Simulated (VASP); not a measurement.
# GaNi (Pm-3m) in VASP: notebook, part 2 of 2

VASP 6.6.1. The steps go on from the part before.

**4. Single point, r2SCAN+D3(BJ), collinear spin, typed start**

File POSCAR:

```
GaNi
1.0
    2.8860000000      0.0000000000      0.0000000000
    0.0000000000      2.8860000000      0.0000000000
    0.0000000000      0.0000000000      2.8860000000
Ga Ni
1 1
Direct
    0.0000000000      0.0000000000      0.0000000000
    0.5000000000      0.5000000000      0.5000000000
```

File INCAR.step1:

```
SYSTEM = GaNi
PREC = Accurate ; ENCUT = 520
ISMEAR = -1 ; SIGMA = 0.1
LREAL = .False. ; LASPH = .True.
NELM = 150 ; ISPIN = 2
MAGMOM = 0 1.5 ; LMAXMIX = 4
NBANDS = 22 ; GGA = PE
ALGO = Normal ; EDIFF = 1E-4
LWAVE = .True. ; LCHARG = .False.
```

File INCAR.step2:

```
SYSTEM = GaNi
PREC = Accurate ; ENCUT = 520
EDIFF = 1E-6 ; ISMEAR = -1
SIGMA = 0.1 ; LREAL = .False.
LASPH = .True. ; NELM = 150
ALGO = Normal ; ISIF = 2
LWAVE = .False. ; LCHARG = .False.
ISPIN = 2 ; MAGMOM = 0 1.5
LORBIT = 11 ; LMAXMIX = 4
METAGGA = R2SCAN ; LMIXTAU = .True.
IVDW = 12 ; VDW_S6 = 1.0
VDW_S8 = 0.78981345 ; VDW_A1 = 0.49484001
VDW_A2 = 5.73083694 ; NBANDS = 22
ISTART = 1
```

File KPOINTS:

```
Automatic mesh
0
Gamma
  5 5 5
  0 0 0
```

Potentials or basis: VASP PAW PBE potentials, release 64 (Ga_d, Ni).

Launch:

```console
> cat potpaw_PBE.64/Ga_d/POTCAR potpaw_PBE.64/Ni/POTCAR > POTCAR
> cp INCAR.step1 INCAR
> mpirun -np 1 vasp_std > vasp.out
> cp INCAR.step2 INCAR
> mpirun -np 1 vasp_std > vasp.out
```

OUTCAR:

```text
SYSTEM = GaNi
   PREC = Accurate
   ENCUT = 520
   EDIFF = 1E-6
   ISMEAR = -1
   LREAL = .False.
   LASPH = .True.
   NELM = 150
   ISIF = 2
   ISPIN = 2
   LORBIT = 11
   METAGGA = R2SCAN
   IVDW = 12
   ISTART = 1
 IVDW          = 12

 ion  position               nearest neighbor table
   1  0.000  0.000  0.000-   2 2.50   2 2.50   2 2.50   2 2.50   2 2.50   2 2.50   2 2.50   2 2.50

   2  0.500  0.500  0.500-   1 2.50   1 2.50   1 2.50   1 2.50   1 2.50   1 2.50   1 2.50   1 2.50

  LATTYP: Found a simple cubic cell.
 ALAT       =     2.8860000000

  Lattice vectors:

 A1 = (   2.8860000000,   0.0000000000,   0.0000000000)
 A2 = (   0.0000000000,   2.8860000000,   0.0000000000)
 A3 = (   0.0000000000,   0.0000000000,   2.8860000000)

Analysis of symmetry for initial positions (statically):
=====================================================================
 Subroutine PRICEL returns:
 Original cell was already a primitive cell.

 Routine SETGRP: Setting up the symmetry group for a
 simple cubic supercell.

 Subroutine GETGRP returns: Found 48 space group operations
[... 674 lines left out ...]
     21      42.2574      0.00000
     22      43.3826      0.00000

------------------------ aborting loop because EDIFF is reached ----------------------------------------

 Edisp (eV)   -0.42317

 E8    (eV) :    -0.1509

  FORCE on cell =-STRESS in cart. coord.  units (eV):
  Direction    XX          YY          ZZ          XY          YZ          ZX
  --------------------------------------------------------------------------------------
  -------------------------------------------------------------------------------------
  Total      -0.47570    -0.47570    -0.47570     0.00000     0.00000    -0.00000
  in kB     -31.70695   -31.70695   -31.70695     0.00000     0.00000    -0.00000
  external pressure =      -31.71 kB  Pullay stress =        0.00 kB

 VOLUME and BASIS-vectors are now :
 -----------------------------------------------------------------------------
  energy-cutoff  :      520.00
  volume of cell :       24.04
      direct lattice vectors                 reciprocal lattice vectors
     2.886000000  0.000000000  0.000000000     0.346500347  0.000000000  0.000000000
     0.000000000  2.886000000  0.000000000     0.000000000  0.346500347  0.000000000
     0.000000000  0.000000000  2.886000000     0.000000000  0.000000000  0.346500347

 POSITION                                       TOTAL-FORCE (eV/Angst)
 -----------------------------------------------------------------------------------
      0.00000      0.00000      0.00000         0.000000      0.000000      0.000000
      1.44300      1.44300      1.44300         0.000000      0.000000      0.000000
 -----------------------------------------------------------------------------------
    total drift:                                0.000000      0.000000     -0.000000

  FREE ENERGIE OF THE ION-ELECTRON SYSTEM (eV)
  ---------------------------------------------------
  free  energy   TOTEN  =       -24.5560732582 eV

  energy  without entropy=      -24.5038823769  energy(sigma->0) =      -24.52997782

 total charge

# of ion       s       p       d       tot
------------------------------------------
    1        0.816   0.869  10.041  11.725
    2        0.444   0.491   8.514   9.449
--------------------------------------------------
tot          1.260   1.360  18.554  21.174

 magnetization (x)

# of ion       s       p       d       tot
------------------------------------------
    1       -0.000  -0.000  -0.000  -0.000
    2       -0.000  -0.000  -0.001  -0.001
--------------------------------------------------
tot         -0.000  -0.000  -0.001  -0.001
```

OUTCAR.step1:

```text
SYSTEM = GaNi
   PREC = Accurate
   ENCUT = 520
   ISMEAR = -1
   LREAL = .False.
   LASPH = .True.
[... 728 lines left out ...]
      0.00000      0.00000      0.00000         0.000000      0.000000      0.000000
      1.44300      1.44300      1.44300         0.000000      0.000000      0.000000
 -----------------------------------------------------------------------------------
    total drift:                                0.000000      0.000000     -0.000000

  FREE ENERGIE OF THE ION-ELECTRON SYSTEM (eV)
  ---------------------------------------------------
  free  energy   TOTEN  =        -9.0842172643 eV

  energy  without entropy=       -9.0332512194  energy(sigma->0) =       -9.05873424
```

OSZICAR.step1:

```text
N       E                     dE             d eps       ncg     rms          rms(c)
DAV:   1     0.116249745595E+03    0.11625E+03   -0.10498E+04  1022   0.188E+03
DAV:   2     0.738416134704E-01   -0.11618E+03   -0.10902E+03   916   0.321E+02
DAV:   3    -0.966748696697E+01   -0.97413E+01   -0.96435E+01   988   0.798E+01
DAV:   4    -0.980389450631E+01   -0.13641E+00   -0.13636E+00  1056   0.993E+00
DAV:   5    -0.980672244118E+01   -0.28279E-02   -0.28279E-02  1116   0.133E+00    0.109E+01
DAV:   6    -0.108427265110E+02   -0.10360E+01   -0.15718E+01  1008   0.467E+01    0.118E+01
DAV:   7    -0.909974518642E+01    0.17430E+01   -0.52223E+00  1018   0.329E+01    0.147E+00
DAV:   8    -0.909218132322E+01    0.75639E-02   -0.10288E-01  1232   0.296E+00    0.971E-01
DAV:   9    -0.908486717799E+01    0.73141E-02   -0.14129E-02  1178   0.127E+00    0.325E-01
DAV:  10    -0.908423038037E+01    0.63680E-03   -0.10434E-03  1292   0.376E-01    0.859E-02
DAV:  11    -0.908421726432E+01    0.13116E-04   -0.11365E-04   676   0.133E-01
   1 F= -.90842173E+01 E0= -.90587342E+01  d E =-.509660E-01  mag=     0.0009
```

Run time: 29 s. Hardware: 1 thread of Intel Xeon Platinum 8488C (Sapphire Rapids), shared host; peak memory 0.17 GiB.

What came out:

* Free energy: -24.5561 eV
* Pressure: -3.2 GPa
* Band gap on the k mesh: none (metal or under the smearing width)
* Net moment: 0.00 μB per cell
* Valence electrons inside the program's atomic spheres: Ga 11.72; Ni 9.45
* Dispersion energy per atom: -0.212 eV

Caveat: the k mesh is coarse (spacing up to 0.44 Å⁻¹), so the values aren't converged; the starting moments collapsed, and a magnetic state may lie lower; three body term missing; the PAW data sets were made with another functional, which shifts forces and pressure a little; pairwise dispersion overbinds metals, which lowers pressure and volume.

**5. Single point, r2SCAN+D3(BJ), collinear spin, typed start**

POSCAR is that of step 4.

File INCAR.step1:

```
PREC = Accurate
ENCUT = 520
ISMEAR = -1
SIGMA = 0.1
LREAL = False
LASPH = True
NELM = 150
ISPIN = 2
MAGMOM = 0 1.5
LMAXMIX = 4
NBANDS = 22
GGA = PE
ALGO = Normal
EDIFF = 1E-4
LWAVE = True
LCHARG = False
```

File INCAR.step2:

```
PREC = Accurate
ENCUT = 520
EDIFF = 1E-6
ISMEAR = -1
SIGMA = 0.1
LREAL = False
LASPH = True
NELM = 150
ALGO = Normal
ISIF = 2
LWAVE = False
LCHARG = True
ISPIN = 2
MAGMOM = 0 1.5
LORBIT = 11
LMAXMIX = 4
METAGGA = R2SCAN
LMIXTAU = True
IVDW = 12
LELF = True
LVHAR = True
VDW_S6 = 1.0
VDW_S8 = 0.78981345
VDW_A1 = 0.49484001
VDW_A2 = 5.73083694
NBANDS = 22
ISTART = 1
```

File KPOINTS:

```
regular mesh
0
Gamma
  6 6 6
```

Launch:

```console
> cat potpaw_PBE.64/Ga_d/POTCAR potpaw_PBE.64/Ni/POTCAR > POTCAR
> cp INCAR.step1 INCAR
> mpirun -np 1 vasp_std > vasp.out
> cp INCAR.step2 INCAR
> mpirun -np 1 vasp_std > vasp.out
```

Run time: 39 s. Hardware: 1 thread of Intel Xeon Platinum 8488C (Sapphire Rapids), shared host; peak memory 0.17 GiB.

The run converged. Its results:

* Free energy: -24.5553 eV
* Pressure: -3.5 GPa
* Band gap on the k mesh: none (metal or under the smearing width)
* Net moment: 0.00 μB per cell
* Valence electrons inside the program's atomic spheres: Ga 11.72; Ni 9.45
* Dispersion energy per atom: -0.212 eV

Levels at points of the mesh, in eV from the Fermi level:
Spin up:
| k point | band 10 | band 11 | band 12 | band 13 | band 14 | band 15 |
| --- | --- | --- | --- | --- | --- | --- |
| (0.00, 0.00, 0.00) | -1.48 | -1.48 | 5.27 | 5.27 | 5.27 | 10.84 |
| (0.50, 0.00, 0.00) | -2.34 | -1.47 | -0.68 | 10.77 | 10.77 | 11.99 |
| (0.50, 0.50, 0.00) | -1.90 | -1.90 | -1.03 | 1.59 | 2.49 | 12.20 |
| (0.50, 0.50, 0.50) | -1.00 | 0.94 | 3.61 | 3.61 | 3.61 | 4.20 |
Spin down:
| k point | band 9 | band 10 | band 11 | band 12 | band 13 | band 14 | band 15 | band 16 |
| --- | --- | --- | --- | --- | --- | --- | --- | --- |
| (0.00, 0.00, 0.00) | -1.48 | -1.48 | -1.48 | 5.27 | 5.27 | 5.27 | 10.84 | 10.84 |
| (0.50, 0.00, 0.00) | -2.34 | -2.34 | -1.47 | -0.68 | 10.77 | 10.77 | 11.99 | 12.72 |
| (0.50, 0.50, 0.00) | -2.97 | -1.90 | -1.90 | -1.03 | 1.58 | 2.49 | 12.20 | 15.72 |
| (0.50, 0.50, 0.50) | -1.00 | -1.00 | 0.94 | 3.61 | 3.61 | 3.61 | 4.20 | 4.20 |

Caveat: the k mesh is coarse (spacing up to 0.36 Å⁻¹), so the values aren't converged; the starting moments collapsed, and a magnetic state may lie lower; three body term missing; the PAW data sets were made with another functional, which shifts forces and pressure a little; pairwise dispersion overbinds metals, which lowers pressure and volume.

**6. Single point, r2SCAN+D3(BJ), collinear spin, typed start**

POSCAR is that of step 5.

File INCAR.step1:

```
SYSTEM = GaNi
PREC = Accurate
ENCUT = 520
ISMEAR = -1
SIGMA = 0.1
LREAL = .FALSE.
LASPH = .TRUE.
NELM = 150
ISPIN = 2
MAGMOM = 0 1.5
LMAXMIX = 4
NBANDS = 22
GGA = PE
ALGO = Normal
EDIFF = 1E-4
LWAVE = .TRUE.
LCHARG = .FALSE.
```

File INCAR.step2:

```
SYSTEM = GaNi
PREC = Accurate
ENCUT = 520
EDIFF = 1E-6
ISMEAR = -1
SIGMA = 0.1
LREAL = .FALSE.
LASPH = .TRUE.
NELM = 150
ALGO = Normal
ISIF = 2
LWAVE = .FALSE.
LCHARG = .FALSE.
ISPIN = 2
MAGMOM = 0 1.5
LORBIT = 11
LMAXMIX = 4
METAGGA = R2SCAN
LMIXTAU = .TRUE.
IVDW = 12
VDW_S6 = 1.0
VDW_S8 = 0.78981345
VDW_A1 = 0.49484001
VDW_A2 = 5.73083694
NBANDS = 22
ISTART = 1
```

File KPOINTS:

```
Automatic mesh
0
G
  8 8 8
  0 0 0
```

Potentials or basis: VASP PAW PBE potentials, release 64 (Ga_d, Ni).

Launch:

```console
> cat potpaw_PBE.64/Ga_d/POTCAR potpaw_PBE.64/Ni/POTCAR > POTCAR
> cp INCAR.step1 INCAR
> mpirun -np 1 vasp_std > vasp.out
> cp INCAR.step2 INCAR
> mpirun -np 1 vasp_std > vasp.out
```

Wall time 54 s (1 thread of Intel Xeon Platinum 8488C (Sapphire Rapids), shared host); peak memory 0.18 GiB.

Results (log left out):

```yaml
Free_energy: -24.5823 eV
Pressure: -3.9 GPa
Band_gap_on_the_k_mesh: none (metal or under the smearing width)
Net_moment: 0.00 μB per cell
Valence_electrons_inside_the_program's_atomic_spheres: Ga 11.72; Ni 9.45
Dispersion_energy_per_atom: -0.212 eV
```

Levels at points of the mesh, in eV from the Fermi level:
Spin up:
```csv
k point,band 9,band 10,band 11,band 12,band 13,band 14,band 15,band 16
"(0.00, 0.00, 0.00)",-1.38,-1.38,-1.38,5.32,5.32,5.32,10.90,10.90
"(0.50, 0.00, 0.00)",-2.25,-2.25,-1.38,-0.59,10.83,10.83,12.04,12.78
"(0.50, 0.50, 0.00)",-2.89,-1.81,-1.81,-0.94,1.67,2.56,12.25,15.78
"(0.50, 0.50, 0.50)",-0.91,-0.91,0.99,3.67,3.67,3.67,4.28,4.28
```
Spin down:
```tsv
k point	band 9	band 10	band 11	band 12	band 13	band 14	band 15	band 16
(0.00, 0.00, 0.00)	-1.38	-1.38	-1.38	5.32	5.32	5.32	10.90	10.90
(0.50, 0.00, 0.00)	-2.25	-2.25	-1.38	-0.59	10.83	10.83	12.04	12.78
(0.50, 0.50, 0.00)	-2.89	-1.81	-1.81	-0.94	1.67	2.56	12.25	15.78
(0.50, 0.50, 0.50)	-0.91	-0.91	0.99	3.67	3.67	3.67	4.28	4.28
```

Caveat: the starting moments collapsed, and a magnetic state may lie lower; three body term missing; the PAW data sets were made with another functional, which shifts forces and pressure a little; pairwise dispersion overbinds metals, which lowers pressure and volume.

**7. Single point, r2SCAN+D3(BJ), collinear spin, typed start**

POSCAR is that of step 6.

File INCAR.step1:

```
SYSTEM = GaNi
PREC = Accurate
ENCUT = 520
ISMEAR = -1
SIGMA = 0.1
LREAL = .False.
LASPH = .True.
NELM = 150
ISPIN = 2
MAGMOM = 0 1.5
LMAXMIX = 4
NBANDS = 22
GGA = PE
ALGO = Normal
EDIFF = 1E-4
LWAVE = .True.
LCHARG = .False.
```

File INCAR.step2:

```
SYSTEM = GaNi
PREC = Accurate
ENCUT = 520
EDIFF = 1E-6
ISMEAR = -1
SIGMA = 0.1
LREAL = .False.
LASPH = .True.
NELM = 150
ALGO = Normal
ISIF = 2
LWAVE = .False.
LCHARG = .False.
ISPIN = 2
MAGMOM = 0 1.5
LORBIT = 11
LMAXMIX = 4
METAGGA = R2SCAN
LMIXTAU = .True.
IVDW = 12
VDW_S6 = 1.0
VDW_S8 = 0.78981345
VDW_A1 = 0.49484001
VDW_A2 = 5.73083694
NBANDS = 22
ISTART = 1
```

File KPOINTS:

```
Automatic mesh
0
Gamma
  10 10 10
  0 0 0
```

Potentials or basis: VASP PAW PBE potentials, release 64 (Ga_d, Ni).

Launch:

```console
> cat potpaw_PBE.64/Ga_d/POTCAR potpaw_PBE.64/Ni/POTCAR > POTCAR
> cp INCAR.step1 INCAR
> mpirun -np 1 vasp_std > vasp.out
> cp INCAR.step2 INCAR
> mpirun -np 1 vasp_std > vasp.out
```

OUTCAR:

```text
SYSTEM = GaNi
   PREC = Accurate
   ENCUT = 520
   EDIFF = 1E-6
   ISMEAR = -1
   LREAL = .False.
   LASPH = .True.
   NELM = 150
   ISIF = 2
   ISPIN = 2
   LORBIT = 11
   METAGGA = R2SCAN
   IVDW = 12
   ISTART = 1
 IVDW          = 12

 ion  position               nearest neighbor table
   1  0.000  0.000  0.000-   2 2.50   2 2.50   2 2.50   2 2.50   2 2.50   2 2.50   2 2.50   2 2.50

   2  0.500  0.500  0.500-   1 2.50   1 2.50   1 2.50   1 2.50   1 2.50   1 2.50   1 2.50   1 2.50

  LATTYP: Found a simple cubic cell.
 ALAT       =     2.8860000000

  Lattice vectors:

 A1 = (   2.8860000000,   0.0000000000,   0.0000000000)
 A2 = (   0.0000000000,   2.8860000000,   0.0000000000)
 A3 = (   0.0000000000,   0.0000000000,   2.8860000000)

Analysis of symmetry for initial positions (statically):
=====================================================================
 Subroutine PRICEL returns:
 Original cell was already a primitive cell.

 Routine SETGRP: Setting up the symmetry group for a
 simple cubic supercell.

 Subroutine GETGRP returns: Found 48 space group operations
[... 1394 lines left out ...]

 [... further k-points ...]

------------------------ aborting loop because EDIFF is reached ----------------------------------------

 Edisp (eV)   -0.42317

 E8    (eV) :    -0.1509

  FORCE on cell =-STRESS in cart. coord.  units (eV):
  Direction    XX          YY          ZZ          XY          YZ          ZX
  --------------------------------------------------------------------------------------
  -------------------------------------------------------------------------------------
  Total      -0.56758    -0.56758    -0.56758    -0.00000     0.00000    -0.00000
  in kB     -37.83103   -37.83103   -37.83103    -0.00000     0.00000    -0.00000
  external pressure =      -37.83 kB  Pullay stress =        0.00 kB

 VOLUME and BASIS-vectors are now :
 -----------------------------------------------------------------------------
  energy-cutoff  :      520.00
  volume of cell :       24.04
      direct lattice vectors                 reciprocal lattice vectors
     2.886000000  0.000000000  0.000000000     0.346500347  0.000000000  0.000000000
     0.000000000  2.886000000  0.000000000     0.000000000  0.346500347  0.000000000
     0.000000000  0.000000000  2.886000000     0.000000000  0.000000000  0.346500347

 POSITION                                       TOTAL-FORCE (eV/Angst)
 -----------------------------------------------------------------------------------
      0.00000      0.00000      0.00000         0.000000      0.000000      0.000000
      1.44300      1.44300      1.44300         0.000000      0.000000      0.000000
 -----------------------------------------------------------------------------------
    total drift:                                0.000000      0.000000     -0.000000

  FREE ENERGIE OF THE ION-ELECTRON SYSTEM (eV)
  ---------------------------------------------------
  free  energy   TOTEN  =       -24.5738923243 eV

  energy  without entropy=      -24.5435834991  energy(sigma->0) =      -24.55873791

 total charge

# of ion       s       p       d       tot
------------------------------------------
    1        0.812   0.868  10.042  11.722
    2        0.441   0.494   8.515   9.450
--------------------------------------------------
tot          1.253   1.362  18.557  21.172

 magnetization (x)

# of ion       s       p       d       tot
------------------------------------------
    1       -0.000   0.000   0.000   0.000
    2        0.000   0.000  -0.000  -0.000
--------------------------------------------------
tot          0.000   0.000  -0.000  -0.000
```

OUTCAR.step1:

```text
SYSTEM = GaNi
   PREC = Accurate
   ENCUT = 520
   ISMEAR = -1
   LREAL = .False.
   LASPH = .True.
[... 1446 lines left out ...]
      0.00000      0.00000      0.00000         0.000000      0.000000      0.000000
      1.44300      1.44300      1.44300         0.000000      0.000000      0.000000
 -----------------------------------------------------------------------------------
    total drift:                                0.000000      0.000000     -0.000000

  FREE ENERGIE OF THE ION-ELECTRON SYSTEM (eV)
  ---------------------------------------------------
  free  energy   TOTEN  =        -9.0991726440 eV

  energy  without entropy=       -9.0681210265  energy(sigma->0) =       -9.08364684
```

Run time: 95 s. Hardware: 1 thread of Intel Xeon Platinum 8488C (Sapphire Rapids), shared host; peak memory 0.19 GiB.

Results:

| Quantity | Value |
| --- | --- |
| Free energy | -24.5739 eV |
| Pressure | -3.8 GPa |
| Band gap on the k mesh | none (metal or under the smearing width) |
| Net moment | 0.00 μB per cell |
| Valence electrons inside the program's atomic spheres | Ga 11.72; Ni 9.45 |
| Dispersion energy per atom | -0.212 eV |

Levels at points of the mesh, in eV from the Fermi level:
Spin up:
| k point | band 7 | band 8 | band 9 | band 10 | band 11 | band 12 | band 13 | band 14 | band 15 | band 16 |
| --- | --- | --- | --- | --- | --- | --- | --- | --- | --- | --- |
| (0.00, 0.00, 0.00) | -3.07 | -3.07 | -1.50 | -1.50 | -1.50 | 5.21 | 5.21 | 5.21 | 10.78 | 10.78 |
| (0.50, 0.00, 0.00) | -7.45 | -2.86 | -2.36 | -2.36 | -1.50 | -0.71 | 10.72 | 10.72 | 11.92 | 12.67 |
| (0.50, 0.50, 0.00) | -3.56 | -3.56 | -3.01 | -1.93 | -1.93 | -1.05 | 1.55 | 2.45 | 12.13 | 15.66 |
| (0.50, 0.50, 0.50) | -4.49 | -4.49 | -1.02 | -1.02 | 0.87 | 3.56 | 3.56 | 3.56 | 4.16 | 4.16 |
Spin down:
```csv
k point,band 9,band 10,band 11,band 12,band 13,band 14
"(0.00, 0.00, 0.00)",-1.50,-1.50,-1.50,5.21,5.21,5.21
"(0.50, 0.00, 0.00)",-2.36,-2.36,-1.50,-0.71,10.72,10.72
"(0.50, 0.50, 0.00)",-3.01,-1.93,-1.93,-1.05,1.55,2.45
"(0.50, 0.50, 0.50)",-1.02,-1.02,0.87,3.56,3.56,3.56
```

Caveat: the starting moments collapsed, and a magnetic state may lie lower; three body term missing; the PAW data sets were made with another functional, which shifts forces and pressure a little; pairwise dispersion overbinds metals, which lowers pressure and volume.
